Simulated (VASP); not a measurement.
# CrO2: structure and properties in VASP

What structure does CrO2 take at this level, and what are its properties? The steps: first try, full relaxation (AM05), second relaxation, density, ELF and potential (AM05), band structure (AM05), density of states (AM05), vibrations at Γ (AM05), volume scan with AM05, fit for AM05, independent-particle dielectric function (AM05) and total and projected DOS (AM05), changed input. The start is a cell from a database of measured crystal structures.

Program: VASP 6.6.1. Level of theory: AM05, spin-polarised from an antiferromagnetic start; plane waves and PAW (Cr_pv, O). Results are calculated unless marked as measured.

This is a report of a sequence of runs, with most program output left out.

## Step 1: Set-up

Symmetry: P4_2/mnm, No. 136, tetragonal system. Conventional cell: a = 4.421 Å, b = 4.421 Å, c = 2.917 Å, α = 90.00°, β = 90.00°, γ = 90.00°. Cr has 6 O at 1.88 to 1.92 Å nearest. O has 3 Cr at 1.88 to 1.92 Å nearest. Farther neighbours and most contacts between anions are not listed.

As a file:

```cif
data_structure
_symmetry_space_group_name_H-M 'P 1'
_symmetry_Int_Tables_number 1
_cell_length_a 4.4210
_cell_length_b 4.4210
_cell_length_c 2.9170
_cell_angle_alpha 90.000
_cell_angle_beta 90.000
_cell_angle_gamma 90.000
_cell_volume 57.01
loop_
_atom_site_label
_atom_site_type_symbol
_atom_site_fract_x
_atom_site_fract_y
_atom_site_fract_z
_atom_site_occupancy
Cr1 Cr 0.50000 0.50000 0.50000 1
Cr2 Cr 0.00000 0.00000 0.00000 1
O3 O 0.80100 0.19900 0.50000 1
O4 O 0.69900 0.69900 0.00000 1
O5 O 0.19900 0.80100 0.50000 1
O6 O 0.30100 0.30100 0.00000 1
```

## Step 2: First try

This run is made with a changed input; what comes of it follows.

The input, INCAR:

```
SYSTEM = CrO2
PREC = Accurate
ENCUT = 520
EDIFF = 1E-06
NELM = 87
ISMEAR = 0
SIGMA = 0.05
LREAL = .FALSE.
ALGO = Normal
GGA = AM
NBANDS = 33
ISPIN = 2
MAGMOM = 3 -3 0 0 0 0
LMAXMIX = 4
LORBIT = 11
LWAVE = .FALSE.
LCHARG = .FALSE.
KPAR = 2
IBRION = 2
NSW = 30
ISIF = 3
EDIFFG = -0.01
ICHARG = 11
```

The input, POSCAR:

```
CrO2
1.0
    4.4210000000      0.0000000000      0.0000000000
    0.0000000000      4.4210000000      0.0000000000
    0.0000000000      0.0000000000      2.9170000000
Cr O
2 4
Direct
    0.5000000000      0.5000000000      0.5000000000
    0.0000000000      0.0000000000      0.0000000000
    0.8010000000      0.1990000000      0.5000000000
    0.6990000000      0.6990000000      0.0000000000
    0.1990000000      0.8010000000      0.5000000000
    0.3010000000      0.3010000000      0.0000000000
```

The input, KPOINTS:

```
Automatic mesh
0
Gamma
5 5 7
0 0 0
```

The projector-augmented-wave data sets are Cr_pv and O (PBE family, release 64).

Run with:

```sh
mpirun -np 2 vasp_std
```

It took 3 s on 2 MPI ranks of Intel Xeon Platinum 8488C (Sapphire Rapids), shared host.

VASP stopped before it finished a first electronic cycle.

VASP's message: “Spin polarized Harris functional dynamics is a good joke ...”. No number of this run is used.

Settings moved from the usual: NELM = 87, NSW = 30 and ICHARG = 11.

## Step 3: Full relaxation (AM05)

The start need not lie at this functional's minimum. ISIF = 3 frees volume, shape and positions, and EDIFFG sets the threshold on forces and stress at which the search stops.

Edit INCAR of step 2 so:

```diff
@@ -4,3 +4,3 @@
 EDIFF = 1E-06
-NELM = 87
+NELM = 100
 ISMEAR = 0
@@ -19,5 +19,4 @@
 IBRION = 2
-NSW = 30
+NSW = 60
 ISIF = 3
 EDIFFG = -0.01
-ICHARG = 11
```

POSCAR is that of step 2.

KPOINTS is that of step 2.

Run with:

```sh
mpirun -np 2 vasp_std
```

The job ended after 4.6 min (2 MPI ranks; peak memory 0.45 GiB; 9.1 min of CPU time).

The magnetic state follows from one typed start and may not be the lowest. The k-mesh is coarse for a metal. LASPH is off, so gradient terms of the non-spherical density inside the spheres are left out; for open d or f shells this can shift gaps and moments. The PAW data sets were made with PBE, which is usual practice but a small mismatch for other functionals. Oxides and halides of Cr are often magnetic insulators, and a metal at this level, without U or exact exchange, may be an artefact. The run keeps the 16 symmetry operations of its start, so it cannot find a distortion of lower symmetry.

Relaxation path:

```
step  energy less that of the first step (eV)  largest force (eV/Å)  pressure (GPa)  volume (Å³)
   1                                   0.0000                0.5546           -6.83        57.01
   2                                  -0.0186                0.2526           10.62        53.73
   3                                  -0.0718                0.2051            2.01        55.17
   4                                  -0.0855                0.0556            0.74        55.67
   5                                  -0.0855                0.0564            0.71        55.67
   6                                  -0.0857                0.0263           -0.79        55.97
   7                                  -0.0861                0.0119           -0.12        55.83
   8                                  -0.0861                0.0133            0.00        55.83
   9                                  -0.0861                0.0063           -0.15        55.82
  10                                  -0.0861                0.0038            0.08        55.80
  11                                  -0.0861                0.0019           -0.01        55.81
```

```
conventional cell, symmetrised  before  after  change
                         a (Å)   4.421  4.430  +0.2 %
                         b (Å)   4.421  4.430  +0.2 %
                         c (Å)   2.917  2.844  -2.5 %
              volume (Å³/atom)    9.50   9.30  -2.1 %
```

The atoms that moved most (Å, as changes of fractional coordinates times the final cell):

```
atom      dx      dy     dz  length
  O6   0.017   0.017  0.000   0.025
  O3   0.017  -0.017  0.000   0.025
  O5  -0.017   0.017  0.000   0.025
  O4  -0.017  -0.017  0.000   0.025
```

Final coordinates:

```xyz
6
Lattice="4.4296 0.0000 0.0000 0.0000 4.4296 0.0000 0.0000 0.0000 2.8444" Properties=species:S:1:pos:R:3 pbc="T T T"
Cr    2.2148    2.2148    1.4222
Cr    0.0000    0.0000    0.0000
O     3.5655    0.8641    1.4222
O     3.0789    3.0789    0.0000
O     0.8641    3.5655    1.4222
O     1.3507    1.3507    0.0000
```

Numbers from this step:

- electrons: 48
- bands: 33
- irreducible k-points: 24
- symmetry operations: 16
- free energy (TOTEN): -51.2759 eV
- energy at zero smearing: -51.2741 eV
- Fermi energy: 5.867 eV
- pressure: -0.01450 GPa
- metallic: yes
- SCF cycles over all ionic steps: 86

Spin moment in the PAW sphere by atom:

```
atom  spin moment in the PAW sphere (μB)
 Cr1                                1.73
 Cr2                               -1.73
  O3                                0.03
  O4                               -0.03
  O5                                0.03
  O6                               -0.03
```

It ends with a largest force of 0.002 eV/Å and a pressure of -0.01 GPa. The volume lies -2.1 % from that of the database's start, which holds the thermal and zero-point expansion of its experiment.

## Step 4: Second relaxation

A relaxation keeps the plane waves of the cell it began with, so it is repeated from the new cell, on a basis made for it.

INCAR is that of step 3.

The input, POSCAR:

```
CrO2
1.0
    4.4296416965      0.0000000000      0.0000000000
    0.0000000000      4.4296416965      0.0000000000
    0.0000000000      0.0000000000      2.8443898898
Cr O
2 4
Direct
    0.5000000000      0.5000000000      0.5000000000
    0.0000000000      0.0000000000      0.0000000000
    0.8049250753      0.1950749247      0.5000000000
    0.6950749247      0.6950749247      0.0000000000
    0.1950749247      0.8049250753      0.5000000000
    0.3049250753      0.3049250753      0.0000000000
```

KPOINTS is that of step 3.

Run with:

```sh
mpirun -np 2 vasp_std
```

Run time: 1.7 min. Hardware: 2 MPI ranks; peak memory 0.45 GiB.

Little changed from the start: no atom moved by 0.005 Å and no cell edge by 0.1 %.

Numbers from this step:

```
free energy (TOTEN)             : -51.2737 eV
energy at zero smearing         : -51.2719 eV
Fermi energy                    : 5.871 eV
pressure                        : 0.06388 GPa
SCF cycles over all ionic steps : 34
```

It ends with a largest force of 0.002 eV/Å and a pressure of 0.06 GPa. The volume moved by only 0.02 %, so the volume is settled.

## Step 5: Density, ELF and potential (AM05)

A single point on the relaxed cell gives a clean self-consistent state, with density, ELF and potential written out.

Edit INCAR of step 4 so:

```diff
@@ -16,7 +16,5 @@
 LWAVE = .FALSE.
-LCHARG = .FALSE.
-KPAR = 2
-IBRION = 2
-NSW = 60
-ISIF = 3
-EDIFFG = -0.01
+LCHARG = .TRUE.
+ISIF = 2
+LELF = .TRUE.
+LVHAR = .TRUE.
```

The input, POSCAR:

```
CrO2
1.0
    4.4292283990      0.0000000000      0.0000000000
    0.0000000000      4.4292283990      0.0000000000
    0.0000000000      0.0000000000      2.8442225182
Cr O
2 4
Direct
    0.5000000000      0.5000000000      0.5000000000
    0.0000000000      0.0000000000      0.0000000000
    0.8049222138      0.1950777862      0.5000000000
    0.6950777862      0.6950777862      0.0000000000
    0.1950777862      0.8049222138      0.5000000000
    0.3049222138      0.3049222138      0.0000000000
```

KPOINTS is that of step 4.

Run with:

```sh
mpirun -np 2 vasp_std
```

The job ended after 57 s (2 MPI ranks; peak memory 0.34 GiB; 1.9 min of CPU time).

With spin, VASP writes an ELF for each channel.

Numbers from this step:

```yaml
scf_cycles: 18
bands: 34
pressure: 0.07273 GPa
```

Valence electrons inside each PAW sphere by angular momentum. Sphere charges, by row:

```
atom  s (e)  p (e)  d (e)  tot (e)
 Cr1  0.368  6.498  4.112    10.98
 Cr2  0.368  6.498  4.112    10.98
  O3  1.569  3.457      0    5.026
  O4  1.569  3.457      0    5.026
  O5  1.569  3.457      0    5.026
  O6  1.569  3.457      0    5.026
```

Spin density in the ab plane at fractional z = 0.000, with atoms of Cr and O within 0.2 Å of it.

Ten even steps from '_' (-2.1 e/Å³) to '@' (0.1 e/Å³), each cell a mean:
```
..--##@@@@@@@@@@@@@@@@@@%%==
****%%@@@@@@@@@@@@@@@@@@@@%%
%%@@@@@@@@@@@@@@@@@@@@@@@@@@
@@@@@@@@@@@@@@@@@@@@@@@@@@@@
@@@@@@@@@@@@@@@@@@@@@@@@@@@@
@@@@@@@@@@@@@@@@@@@@@@@@@@@@
@@@@@@@@@@@@@@@@@@@@@@@@@@@@
@@@@@@@@@@@@@@@@@@@@@@@@@@@@
@@@@@@@@@@@@@@@@@@@@@@@@@@@@
@@@@@@@@@@@@@@@@@@@@@@@@@@@@
@@@@@@@@@@@@@@@@@@@@@@@@@@@@
%%@@@@@@@@@@@@@@@@@@@@@@%%##
==##@@@@@@@@@@@@@@@@@@@@**--
__==%%@@@@@@@@@@@@@@@@%%**..
```
Columns run along a (4.4 Å), rows up along b (4.4 Å). Atoms in or near the plane, at fractional coordinates: Cr at (0.00, 0.00), O at (0.70, 0.70), O at (0.30, 0.30).

ELF of up spins in the ab plane at fractional z = 0.000, with atoms of Cr and O within 0.2 Å of it. It is the smooth field of the valence electrons, not physical close to the nuclei.

Values, 14 rows by 14 columns, each cell a mean:
```
0.09 0.28 0.29 0.10 0.06 0.03 0.02 0.08 0.26 0.35 0.28 0.16 0.27 0.17
0.32 0.32 0.18 0.08 0.05 0.03 0.07 0.32 0.63 0.73 0.70 0.40 0.22 0.27
0.17 0.14 0.09 0.07 0.04 0.03 0.17 0.58 0.81 0.80 0.81 0.77 0.40 0.16
0.08 0.07 0.06 0.04 0.03 0.04 0.27 0.68 0.79 0.56 0.54 0.81 0.70 0.28
0.07 0.04 0.03 0.03 0.04 0.06 0.24 0.63 0.77 0.56 0.56 0.80 0.73 0.35
0.03 0.02 0.04 0.09 0.13 0.11 0.14 0.40 0.72 0.77 0.79 0.81 0.63 0.26
0.02 0.09 0.29 0.50 0.55 0.42 0.19 0.16 0.40 0.63 0.68 0.58 0.32 0.08
0.06 0.30 0.64 0.78 0.79 0.73 0.48 0.19 0.14 0.24 0.27 0.17 0.07 0.02
0.13 0.50 0.79 0.77 0.63 0.71 0.73 0.42 0.11 0.06 0.04 0.03 0.03 0.03
0.13 0.49 0.81 0.69 0.43 0.63 0.79 0.55 0.13 0.04 0.03 0.04 0.05 0.06
0.12 0.29 0.71 0.79 0.69 0.77 0.78 0.50 0.09 0.03 0.04 0.07 0.08 0.10
0.28 0.21 0.33 0.71 0.81 0.79 0.64 0.29 0.04 0.03 0.06 0.09 0.18 0.29
0.19 0.25 0.21 0.29 0.49 0.50 0.30 0.09 0.02 0.04 0.07 0.14 0.32 0.28
0.01 0.19 0.28 0.12 0.13 0.13 0.06 0.02 0.03 0.07 0.08 0.17 0.32 0.09
```
Columns run along a (4.4 Å), rows up along b (4.4 Å). Atoms in or near the plane, at fractional coordinates: Cr at (0.00, 0.00), O at (0.70, 0.70), O at (0.30, 0.30).

Valence density in the ab plane at fractional z = 0.000, with atoms of Cr and O within 0.2 Å of it. It is the smooth field of the valence electrons, not physical close to the nuclei.

Ten even steps from '0' (0 e/Å³) to '9' (11 e/Å³), each cell a mean:
```
85100000000026
32000000000012
00000000122100
00000000255200
00000000255200
00000000122100
00000000000000
00011100000000
00034310000000
00146410000000
00134310000000
11011000000001
63100000000025
96100000000038
```
Columns run along a (4.4 Å), rows up along b (4.4 Å). Atoms in or near the plane, at fractional coordinates: Cr at (0.00, 0.00), O at (0.70, 0.70), O at (0.30, 0.30).

In this run the pressure is 0.07 GPa, small enough to go on.

## Step 6: Band structure (AM05)

Levels along the symmetry lines show where the bands peak and cross; KPOINTS_OPT computes them in the converged potential.

The input, INCAR:

```
SYSTEM = CrO2
PREC = Accurate
ENCUT = 520
EDIFF = 1E-06
NELM = 100
ISMEAR = 0
SIGMA = 0.05
LREAL = .FALSE.
ALGO = Normal
GGA = AM
NBANDS = 43
ISPIN = 2
MAGMOM = 1.729 -1.729 0.034 -0.034 0.034 -0.034
LMAXMIX = 4
LORBIT = 11
LWAVE = .FALSE.
LCHARG = .FALSE.
KPAR = 2
```

POSCAR is that of step 5.

KPOINTS is that of step 5.

The input, KPOINTS_OPT:

```
Line mode
16
Line-mode
Reciprocal
  0.00000000   0.00000000   0.00000000 GAMMA
  0.00000000   0.50000000   0.00000000 X

  0.00000000   0.50000000   0.00000000 X
  0.50000000   0.50000000   0.00000000 M

  0.50000000   0.50000000   0.00000000 M
  0.00000000   0.00000000   0.00000000 GAMMA

  0.00000000   0.00000000   0.00000000 GAMMA
  0.00000000   0.00000000   0.50000000 Z

  0.00000000   0.00000000   0.50000000 Z
  0.00000000   0.50000000   0.50000000 R

  0.00000000   0.50000000   0.50000000 R
  0.50000000   0.50000000   0.50000000 A

  0.50000000   0.50000000   0.50000000 A
  0.00000000   0.00000000   0.50000000 Z

  0.00000000   0.50000000   0.00000000 X
  0.00000000   0.50000000   0.50000000 R

  0.50000000   0.50000000   0.00000000 M
  0.50000000   0.50000000   0.50000000 A
```

Run with:

```sh
mpirun -np 2 vasp_std
```

The job ended after 3.5 min (2 MPI ranks; peak memory 0.6 GiB; 7 min of CPU time).

Numbers from this step:

```yaml
scf_cycles: 16
bands: 43
fermi_energy: 5.870 eV
pressure: 0.08898 GPa
```

Spin up. The electronic bands at the labelled points (eV, zero at the Fermi level; # counts the bands kept):

```
          point    #11    #12    #13    #14    #15   #16   #17   #18
              Γ  -1.40  -1.14  -1.02  -0.79  -0.06  0.48  0.84  2.02
0.53 of the way  -1.95  -1.34  -0.66  -0.39   0.34  1.07  1.21  2.22
              X  -1.89  -1.82  -0.50  -0.14   0.64  1.30  1.52  2.02
0.47 of the way  -2.30  -2.21  -0.68  -0.40   0.88  0.96  1.20  2.18
              M  -2.27  -2.23  -1.11  -0.76   0.35  0.84  1.11  2.35
0.53 of the way  -2.27  -1.36  -0.78  -0.62   0.59  0.60  1.52  2.24
              Γ  -1.40  -1.14  -1.02  -0.79  -0.06  0.48  0.84  2.02
0.53 of the way  -2.90  -1.63  -0.38  -0.33   0.50  1.15  1.72  2.01
              Z  -2.87  -2.82  -0.29   0.06   0.97  1.47  1.86  2.31
0.53 of the way  -2.92  -2.88  -0.29  -0.28   0.30  1.71  1.85  2.06
              R  -2.17  -2.10  -0.81  -0.35  -0.28  1.77  1.88  1.99
0.47 of the way  -2.05  -2.03  -0.57  -0.28  -0.12  1.58  1.88  1.93
              A  -1.93  -1.84  -0.28  -0.24   0.33  1.11  1.77  1.91
0.47 of the way  -2.72  -2.21  -0.29  -0.14  -0.11  1.74  1.81  1.81
              Z  -2.87  -2.82  -0.29   0.06   0.97  1.47  1.86  2.31
      jump to X  -1.89  -1.82  -0.50  -0.14   0.64  1.30  1.52  2.02
0.47 of the way  -2.08  -2.02  -0.07  -0.05   0.32  1.67  1.78  1.95
              R  -2.17  -2.10  -0.81  -0.35  -0.28  1.77  1.88  1.99
      jump to M  -2.27  -2.23  -1.11  -0.76   0.35  0.84  1.11  2.35
0.53 of the way  -2.58  -2.55  -0.35  -0.08   0.48  1.21  1.39  1.74
              A  -1.93  -1.84  -0.28  -0.24   0.33  1.11  1.77  1.91
```

Of the projections kept (Cr, O), the largest for each band there; the rest of the weight can lie on other orbitals:

```
point     #11     #12      #13      #14      #15      #16      #17      #18
    Γ  O 0.98  O 0.72  Cr 0.95  Cr 0.99  Cr 0.75  Cr 0.96  Cr 0.99  Cr 0.90
    X  O 0.91  O 0.95  Cr 0.85  Cr 0.81  Cr 0.77  Cr 0.91  Cr 0.91  Cr 0.85
    M  O 0.92  O 0.93  Cr 0.96  Cr 0.99  Cr 0.98  Cr 0.99  Cr 0.65  Cr 0.76
    Γ  O 0.98  O 0.72  Cr 0.95  Cr 0.99  Cr 0.75  Cr 0.96  Cr 0.99  Cr 0.90
    Z  O 0.79  O 0.83  Cr 0.96  Cr 0.77  Cr 0.65  Cr 0.85  Cr 0.97  Cr 0.75
    R  O 0.99  O 0.99  Cr 0.95  Cr 0.92  Cr 0.96  Cr 0.89  Cr 0.85  Cr 0.76
```

Spin down. The electronic bands at the labelled points (eV, zero at the Fermi level; # counts the bands kept):

```
          point    #11    #12    #13    #14    #15   #16   #17   #18
              Γ  -1.40  -1.14  -1.02  -0.79  -0.06  0.48  0.84  2.02
0.53 of the way  -1.95  -1.34  -0.66  -0.39   0.34  1.07  1.21  2.22
              X  -1.89  -1.82  -0.50  -0.14   0.64  1.30  1.52  2.02
0.47 of the way  -2.30  -2.21  -0.68  -0.40   0.88  0.96  1.20  2.18
              M  -2.27  -2.23  -1.11  -0.76   0.35  0.84  1.11  2.35
0.53 of the way  -2.37  -1.40  -1.02  -0.12   0.61  0.84  1.27  2.27
              Γ  -1.40  -1.14  -1.02  -0.79  -0.06  0.48  0.84  2.02
0.53 of the way  -2.90  -1.63  -0.38  -0.33   0.50  1.15  1.72  2.01
              Z  -2.87  -2.82  -0.29   0.06   0.97  1.47  1.86  2.31
0.53 of the way  -2.92  -2.88  -0.29  -0.28   0.30  1.71  1.85  2.06
              R  -2.17  -2.10  -0.81  -0.35  -0.28  1.77  1.88  1.99
0.47 of the way  -2.05  -2.03  -0.57  -0.28  -0.12  1.58  1.88  1.93
              A  -1.93  -1.84  -0.28  -0.24   0.33  1.11  1.77  1.91
0.47 of the way  -2.87  -2.32  -0.57  -0.28   0.55  1.27  1.90  2.28
              Z  -2.87  -2.82  -0.29   0.06   0.97  1.47  1.86  2.31
      jump to X  -1.89  -1.82  -0.50  -0.14   0.64  1.30  1.52  2.02
0.47 of the way  -2.08  -2.02  -0.07  -0.05   0.32  1.67  1.78  1.95
              R  -2.17  -2.10  -0.81  -0.35  -0.28  1.77  1.88  1.99
      jump to M  -2.27  -2.23  -1.11  -0.76   0.35  0.84  1.11  2.35
0.53 of the way  -2.58  -2.55  -0.35  -0.08   0.48  1.21  1.39  1.74
              A  -1.93  -1.84  -0.28  -0.24   0.33  1.11  1.77  1.91
```

Of the projections kept (Cr, O), the largest for each band there; the rest of the weight can lie on other orbitals:

```
point     #11     #12      #13      #14      #15      #16      #17      #18
    Γ  O 0.98  O 0.72  Cr 0.95  Cr 0.99  Cr 0.75  Cr 0.96  Cr 0.99  Cr 0.90
    X  O 0.91  O 0.95  Cr 0.85  Cr 0.81  Cr 0.77  Cr 0.91  Cr 0.91  Cr 0.85
    M  O 0.92  O 0.93  Cr 0.96  Cr 0.99  Cr 0.98  Cr 0.99  Cr 0.65  Cr 0.76
    Γ  O 0.98  O 0.72  Cr 0.95  Cr 0.99  Cr 0.75  Cr 0.96  Cr 0.99  Cr 0.90
    Z  O 0.79  O 0.83  Cr 0.96  Cr 0.77  Cr 0.65  Cr 0.85  Cr 0.97  Cr 0.75
    R  O 0.99  O 0.99  Cr 0.95  Cr 0.92  Cr 0.96  Cr 0.89  Cr 0.85  Cr 0.76
```

There is no gap at this level.

Spin up: of the bands kept, 2 cross the Fermi level on this path. Spin down: of the bands kept, 2 cross the Fermi level on this path.

[end of part 1 of 3]

[Lines on the potential files, build, host, timing and source positions are cut from VASP's logs without a mark.]

[Logs are printed without paths, hosts, clocks, repeated set-up lines and the standing remarks that a program may print on its own settings, such as how far it seeks lower states.]

[Hosts, paths, dates, database ids (printed as entryN), source tags and the programs' standing remarks are cut or masked in the printed files.]

[A measured line is paired with the nearest computed mode of its activity, which favours agreement.]

[In band tables of VASP the shares of atoms and orbitals are scaled to a sum of 1 inside the atoms' spheres.]
